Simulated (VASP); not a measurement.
Write the native input for VASP 6.6.1 that does the following.

```yaml
Task: single point
Functional: PBE
Dispersion: D4
Potentials_or_basis: VASP PAW PBE potentials, release 64 (Si)
Cutoff: 500 eV
k_mesh: 9 × 9 × 9
Occupations: fermi-dirac, width 0.15 eV
Spin: no spin polarisation
Dipole_correction: no
Further_INCAR_settings: ALGO = Normal; EDIFF = 1e-06; NBANDS = 8
```

The structure of Si lies in POSCAR:

```
Si
1.0
   -1.6269150000      1.6269150000      1.3203300000
    1.6269150000     -1.6269150000      1.3203300000
    1.6269150000      1.6269150000     -1.3203300000
Si
1
Direct
    0.0000000000      0.0000000000      0.0000000000
```

These files were run (other wordings do the same):

INCAR

```
ALGO = Normal
EDIFF = 1E-6
ENCUT = 500
GGA = PE
GGA_COMPAT = False
ISIF = 2
ISMEAR = -1
IVDW = 13
LASPH = True
LCHARG = False
LREAL = False
LWAVE = False
NBANDS = 8
NELM = 120
PREC = Accurate
SIGMA = 0.15
```

KPOINTS

```
k-points
0
Gamma
  9 9 9
```

Potentials or basis: VASP PAW PBE potentials, release 64 (Si).

The run is started by

```sh
$ cat potpaw_PBE.64/Si/POTCAR > POTCAR
$ mpirun -np 1 vasp_std > vasp.out
```

Results of the run:

```
Pressure                   : -1.2 GPa
Band gap on the k mesh     : zero (band 2 reaches 20.16 eV, above the bottom of band 3 at 7.30 eV)
Dispersion energy per atom : -0.456 eV
```

Caveat: pairwise dispersion overbinds metals, which lowers pressure and volume.

Wall time 11 s on 1 thread of AMD EPYC 7R43 64-Core Processor (Zen 3) (shared host), peak memory 0.08 GiB.
